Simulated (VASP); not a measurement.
# YTe (Pm-3m) in VASP: single point with PBEsol

Aim: the single point of YTe with PBEsol.

Program: VASP 6.6.1. These are calculated values, not measurements. Logs are shortened: lines on timing, memory, paths and dates and some standing lists are left out, and cuts for length are marked.

### Step 1. The cell of the first run

It takes space group Pm-3m (No. 221, cubic). The conventional cell has a = 3.840 Å, b = 3.840 Å, c = 3.840 Å, α = 90.00°, β = 90.00°, γ = 90.00°. Within 4.4 Å of Y (site symmetry m-3m) lie 8 Te at 3.33 Å and 6 Y at 3.84 Å. Within 4.4 Å of Te (site symmetry m-3m) lie 8 Y at 3.33 Å and 6 Te at 3.84 Å.

### Step 2. Single point, PBEsol

Input file INCAR:

```
SYSTEM = YTe
  PREC = Accurate
  ENCUT = 520
  EDIFF = 1E-7
  ISMEAR = 0
  SIGMA = 0.15
  LREAL = .False.
  LASPH = .True.
  NELM = 80
  ALGO = Normal
  ISIF = 2
  LWAVE = .False.
  LCHARG = .False.
  GGA = PS
  NBANDS = 16
```

Input file KPOINTS:

```
Automatic mesh
0
Gamma
  16 16 16
  0 0 0
```

Input file POSCAR:

```
YTe
1.0
   -1.2798697999      2.5597395997      2.5597395997
    2.5597395997     -1.2798697999      2.5597395997
    2.5597395997      2.5597395997     -1.2798697999
Y Te
1 1
Direct
    0.0000000000      0.0000000000      0.0000000000
    0.5000000000      0.5000000000      0.5000000000
```

Potentials or basis: VASP PAW PBE potentials, release 64 (Y_sv, Te).

The run is started by

```bash
> cat potpaw_PBE.64/Y_sv/POTCAR potpaw_PBE.64/Te/POTCAR > POTCAR
> mpirun -np 1 vasp_std > vasp.out
```

OUTCAR:

```text
SYSTEM = YTe
   PREC = Accurate
   ENCUT = 520
   EDIFF = 1E-7
   ISMEAR = 0
   LREAL = .False.
   LASPH = .True.
   NELM = 80
   ISIF = 2
   GGA = PS

 ion  position               nearest neighbor table
   1  0.000  0.000  0.000-   2 3.33   2 3.33   2 3.33   2 3.33   2 3.33   2 3.33   2 3.33   2 3.33

   2  0.500  0.500  0.500-   1 3.33   1 3.33   1 3.33   1 3.33   1 3.33   1 3.33   1 3.33   1 3.33

  LATTYP: Found a simple cubic cell.
 ALAT       =     3.8396093996

  Lattice vectors:

 A1 = (  -1.2798697999,   2.5597395997,   2.5597395997)
 A2 = (   2.5597395997,  -1.2798697999,   2.5597395997)
 A3 = (   2.5597395997,   2.5597395997,  -1.2798697999)

Analysis of symmetry for initial positions (statically):
=====================================================================
 Subroutine PRICEL returns:
 Original cell was already a primitive cell.

 Routine SETGRP: Setting up the symmetry group for a
 simple cubic supercell.

 Subroutine GETGRP returns: Found 48 space group operations
 (whereof 48 operations were pure point group operations)
 out of a pool of 48 trial point group operations.

The static configuration has the point symmetry O_h .

Analysis of symmetry for dynamics (positions and initial velocities):
=====================================================================
 Subroutine PRICEL returns:
 Original cell was already a primitive cell.

 Routine SETGRP: Setting up the symmetry group for a
 simple cubic supercell.

 Subroutine GETGRP returns: Found 48 space group operations
 (whereof 48 operations were pure point group operations)
 out of a pool of 48 trial point group operations.

The dynamic configuration has the point symmetry O_h .

 Subroutine INISYM returns: Found 48 space group operations
 (whereof 48 operations are pure point group operations),
 and found     1 'primitive' translations

----------------------------------------------------------------------------------------

                                     Primitive cell

  volume of cell :      56.6058

  direct lattice vectors                    reciprocal lattice vectors
    -1.279869800  2.559739600  2.559739600    -0.086814386  0.173628772  0.173628772
     2.559739600 -1.279869800  2.559739600     0.173628772 -0.086814386  0.173628772
     2.559739600  2.559739600 -1.279869800     0.173628772  0.173628772 -0.086814386

  length of vectors
     3.839609400  3.839609400  3.839609400     0.260443159  0.260443159  0.260443159

  position of ions in fractional coordinates (direct lattice)
     0.000000000  0.000000000  0.000000000
     0.500000000  0.500000000  0.500000000

  ion indices of the primitive-cell ions
   primitive index   ion index
                 1           1
                 2           2

----------------------------------------------------------------------------------------

 KPOINTS: Automatic mesh

Automatic generation of k-mesh.
 Grid dimensions read from file:
 generate k-points for:   16   16   16

 Generating k-lattice:

  Cartesian coordinates                     Fractional coordinates (reciprocal lattice)
    -0.005425899  0.010851798  0.010851798     0.062500000  0.000000000  0.000000000
     0.010851798 -0.005425899  0.010851798     0.000000000  0.062500000  0.000000000
     0.010851798  0.010851798 -0.005425899     0.000000000  0.000000000  0.062500000

  Length of vectors
     0.016277697  0.016277697  0.016277697

  Shift w.r.t. Gamma in fractional coordinates (k-lattice)
     0.000000000  0.000000000  0.000000000

 Subroutine IBZKPT returns following result:
 ===========================================

 Found    165 irreducible k-points:

 Following reciprocal coordinates:
            Coordinates               Weight
  0.000000  0.000000  0.000000      1.000000
  0.062500 -0.000000 -0.000000      6.000000
  0.125000 -0.000000 -0.000000      6.000000
  0.187500 -0.000000 -0.000000      6.000000
  0.250000 -0.000000 -0.000000      6.000000
  0.312500  0.000000  0.000000      6.000000
[... 16 lines left out ...]
  0.437500  0.125000 -0.000000     24.000000
  0.500000  0.125000 -0.000000     12.000000
 [... further k-points ...]
   k-points           NKPTS =    165   k-points in BZ     NKDIM =    165   number of bands    NBANDS=     16
   number of dos      NEDOS =    301   number of ions     NIONS =      2
   total plane-waves  NPLWV =  27000
   dimension x,y,z NGX =    30 NGY =   30 NGZ =   30
   dimension x,y,z NGXF=    60 NGYF=   60 NGZF=   60
   ions per type =               1   1
   NGX,Y,Z   is equivalent  to a cutoff of  12.99, 12.99, 12.99 a.u.
   NGXF,Y,Z  is equivalent  to a cutoff of  25.98, 25.98, 25.98 a.u.
 SYSTEM =  YTe
   PREC   = accura    normal or accurate (medium, high low for compatibility)
   ISTART =      0    job   : 0-new  1-cont  2-samecut
   ICHARG =      2    charge: 1-file 2-atom 10-const
   ISPIN  =      1    spin polarized calculation?
   LNONCOLLINEAR =      F non collinear calculations
   LSORBIT =      F    spin-orbit coupling
   LASPH  =      T    aspherical Exc in radial PAW
   ENCUT  =  520.0 eV  38.22 Ry    6.18 a.u.   7.14  7.14  7.14*2*pi/ulx,y,z
   NELM   =     80;   NELMIN=  2; NELMDL= -5     # of ELM steps
   EDIFF  = 0.1E-06   stopping-criterion for ELM
   LREAL  =      F    real-space projection
   EDIFFG = 0.1E-05   stopping-criterion for IOM
   NSW    =      0    number of steps for IOM
   IBRION =     -1    ionic relax: 0-MD 1-quasi-New 2-CG
   NFREE  =      0    steps in history (QN), initial steepest desc. (CG)
   ISIF   =      2    stress and relaxation
   ISYM   =      2    0-nonsym 1-usesym 2-fastsym
   POTIM  = 0.5000    time-step for ionic-motion
   TEBEG  =    0.0;   TEEND  =   0.0 temperature during run
   PSTRESS=    0.0 pullay stress
   NELECT =      17.0000    total number of electrons
   NUPDOWN=      -1.0000    fix difference up-down
   EMIN   =  10.00;   EMAX   =-10.00  energy-range for DOS
   EFERMI =   0.00;   METHOD = LEGACY
   ISMEAR =     0;   SIGMA  =   0.15  broadening in eV -4-tet -1-fermi 0-gaus
   EFERMI_NEDOS =   21; number of points for ismear=-14 and -15
   IALGO  =     38    algorithm
   IMIX   =      4    mixing-type and parameters
     AMIX     =   0.40;   BMIX     =  1.00
     AMIX_MAG =   1.60;   BMIX_MAG =  1.00
  volume/ion in A,a.u.               =      28.30       191.00
  Fermi-wavevector in a.u.,A,eV,Ry     =   1.096320  2.071745 16.353088  1.201918
  Thomas-Fermi vector in A             =   2.232660
   LORBIT       =      0    0 simple, 1 ext, 2 COOP (PROOUT), +10 PAW based schemes
   GGA     = PS    functional components
   LHFCALC =     F    Hartree Fock is set to
   AEXX    =    0.0000 exact exchange contribution
   IVDW    =     0    specifies the selected vdW correction
   LEPSILON=     F    determine dielectric tensor
   LRPA    =     F    only Hartree local field effects (RPA)
 non-spin polarized calculation
 Gauss-broadening in eV      SIGMA  =   0.15
  energy-cutoff  :      520.00
  volume of cell :       56.61
 maximum number of plane-waves:      1568
 NGX is ok and might be reduce to    30
   NGX = 15   NGY = 15   NGZ = 15

 number of electron      17.0000000 magnetization

 Free energy of the ion-electron system (eV)
  ---------------------------------------------------
  ext. energy  EPLUGINS =         0.00000000
  ---------------------------------------------------
  free energy    TOTEN  =       -12.79545131 eV

  energy without entropy =      -12.76673593  energy(sigma->0) =      -12.78109362

 E-fermi :   6.3764     XC(G=0): -10.1266

 val. band max:        6.3705097852   @ k =   0.4375   0.1875   0.0625
 cond. band min:       6.3776959664   @ k =   0.3125   0.3125   0.0625
 fundamental gap:      0.0071861812
 Fermi energy:         6.3763680520

 k-point     1 :       0.0000    0.0000    0.0000
  band No.  band energies     occupation
      1     -36.9182      2.00000
      2     -16.8529      2.00000
      3     -16.8529      2.00000
      4     -16.8529      2.00000
      5      -6.2085      2.00000
      6       4.9275      2.00000
[... 8 lines left out ...]
     15      14.1095      0.00000
     16      14.1095      0.00000

 k-point     2 :       0.0625   -0.0000   -0.0000
  band No.  band energies     occupation
      1     -36.9178      2.00000
      2     -16.8601      2.00000
      3     -16.8522      2.00000
      4     -16.8522      2.00000
      5      -6.1786      2.00000
      6       4.3941      2.00000
[... 8 lines left out ...]
     15      13.8656      0.00000
     16      14.1969      0.00000

 k-point     3 :       0.1250   -0.0000   -0.0000
  band No.  band energies     occupation
      1     -36.9168      2.00000
      2     -16.8804      2.00000
      3     -16.8503      2.00000
      4     -16.8503      2.00000
      5      -6.0911      2.00000
      6       3.5891      2.00000
[... 8 lines left out ...]
     15      13.3059      0.00000
     16      14.4653      0.00000

 k-point     4 :       0.1875   -0.0000   -0.0000
  band No.  band energies     occupation
      1     -36.9153      2.00000
      2     -16.9106      2.00000
      3     -16.8473      2.00000
      4     -16.8473      2.00000
      5      -5.9536      2.00000
      6       2.7720      2.00000
[... 8 lines left out ...]
     15      12.6514      0.00000
     16      14.9144      0.00000
[... 324 lines left out ...]
 k-point    22 :       0.3750    0.1250   -0.0000
  band No.  band energies     occupation
      1     -36.9087      2.00000
      2     -17.0054      2.00000
      3     -16.8625      2.00000
      4     -16.8352      2.00000
      5      -5.3532      2.00000
      6       0.9855      2.00000
[... 8 lines left out ...]
     15      11.8318      0.00000
     16      12.3749      0.00000

 k-point    23 :       0.4375    0.1250   -0.0000
  band No.  band energies     occupation
      1     -36.9077      2.00000
      2     -17.0246      2.00000
      3     -16.8602      2.00000
      4     -16.8333      2.00000
      5      -5.2359      2.00000
      6       0.6684      2.00000
[... 8 lines left out ...]
     15      11.5800      0.00000
     16      11.9533      0.00000

 k-point    24 :       0.5000    0.1250   -0.0000
  band No.  band energies     occupation
      1     -36.9073      2.00000
      2     -17.0313      2.00000
      3     -16.8594      2.00000
      4     -16.8326      2.00000
      5      -5.1927      2.00000
      6       0.5583      2.00000
[... 8 lines left out ...]
     15      11.3138      0.00000
     16      11.8556      0.00000

 [... further k-points ...]
[... 5 lines left out ...]
  --------------------------------------------------------------------------------------
  -------------------------------------------------------------------------------------
  Total       -1.8436070     -1.8436070     -1.8436070      0.0000000      0.0000000      0.0000000
  in kB      -52.1816473    -52.1816473    -52.1816473      0.0000000      0.0000000      0.0000000
  external PRESSURE =     -52.1816473 kB  Pullay stress =       0.0000000 kB

 VOLUME and BASIS-vectors are now :
 -----------------------------------------------------------------------------
  energy-cutoff  :      520.00
  volume of cell :       56.61
      direct lattice vectors                 reciprocal lattice vectors
    -1.279869800  2.559739600  2.559739600    -0.086814386  0.173628772  0.173628772
     2.559739600 -1.279869800  2.559739600     0.173628772 -0.086814386  0.173628772
     2.559739600  2.559739600 -1.279869800     0.173628772  0.173628772 -0.086814386

 POSITION                                       TOTAL-FORCE (eV/Angst)
 -----------------------------------------------------------------------------------
      0.00000      0.00000      0.00000        -0.000000      0.000000     -0.000000
      1.91980      1.91980      1.91980         0.000000     -0.000000      0.000000
 -----------------------------------------------------------------------------------
    total drift:                               -0.000000      0.000000     -0.000000

  FREE ENERGIE OF THE ION-ELECTRON SYSTEM (eV)
  ---------------------------------------------------
  free  energy   TOTEN  =       -12.7954513107 eV

  energy  without entropy=      -12.7667359287  energy(sigma->0) =      -12.78109362
```

Wall time 1.9 min (1 thread of AMD EPYC 7R13 (Zen 3), shared host); peak memory 0.29 GiB.

What came out:

```
Free energy            : -12.7955 eV
Pressure               : -5.2 GPa
Band gap on the k mesh : zero (an odd number of electrons rules out a gap without spin polarisation)
```

Caveat: the cell stands under tension; the PAW data sets were made with another functional, which shifts forces and pressure a little; spin-orbit coupling is left out, which moves the levels of the heavy elements; an odd number of electrons without spin polarisation forces a metal; a magnetic or distorted state may lie lower.
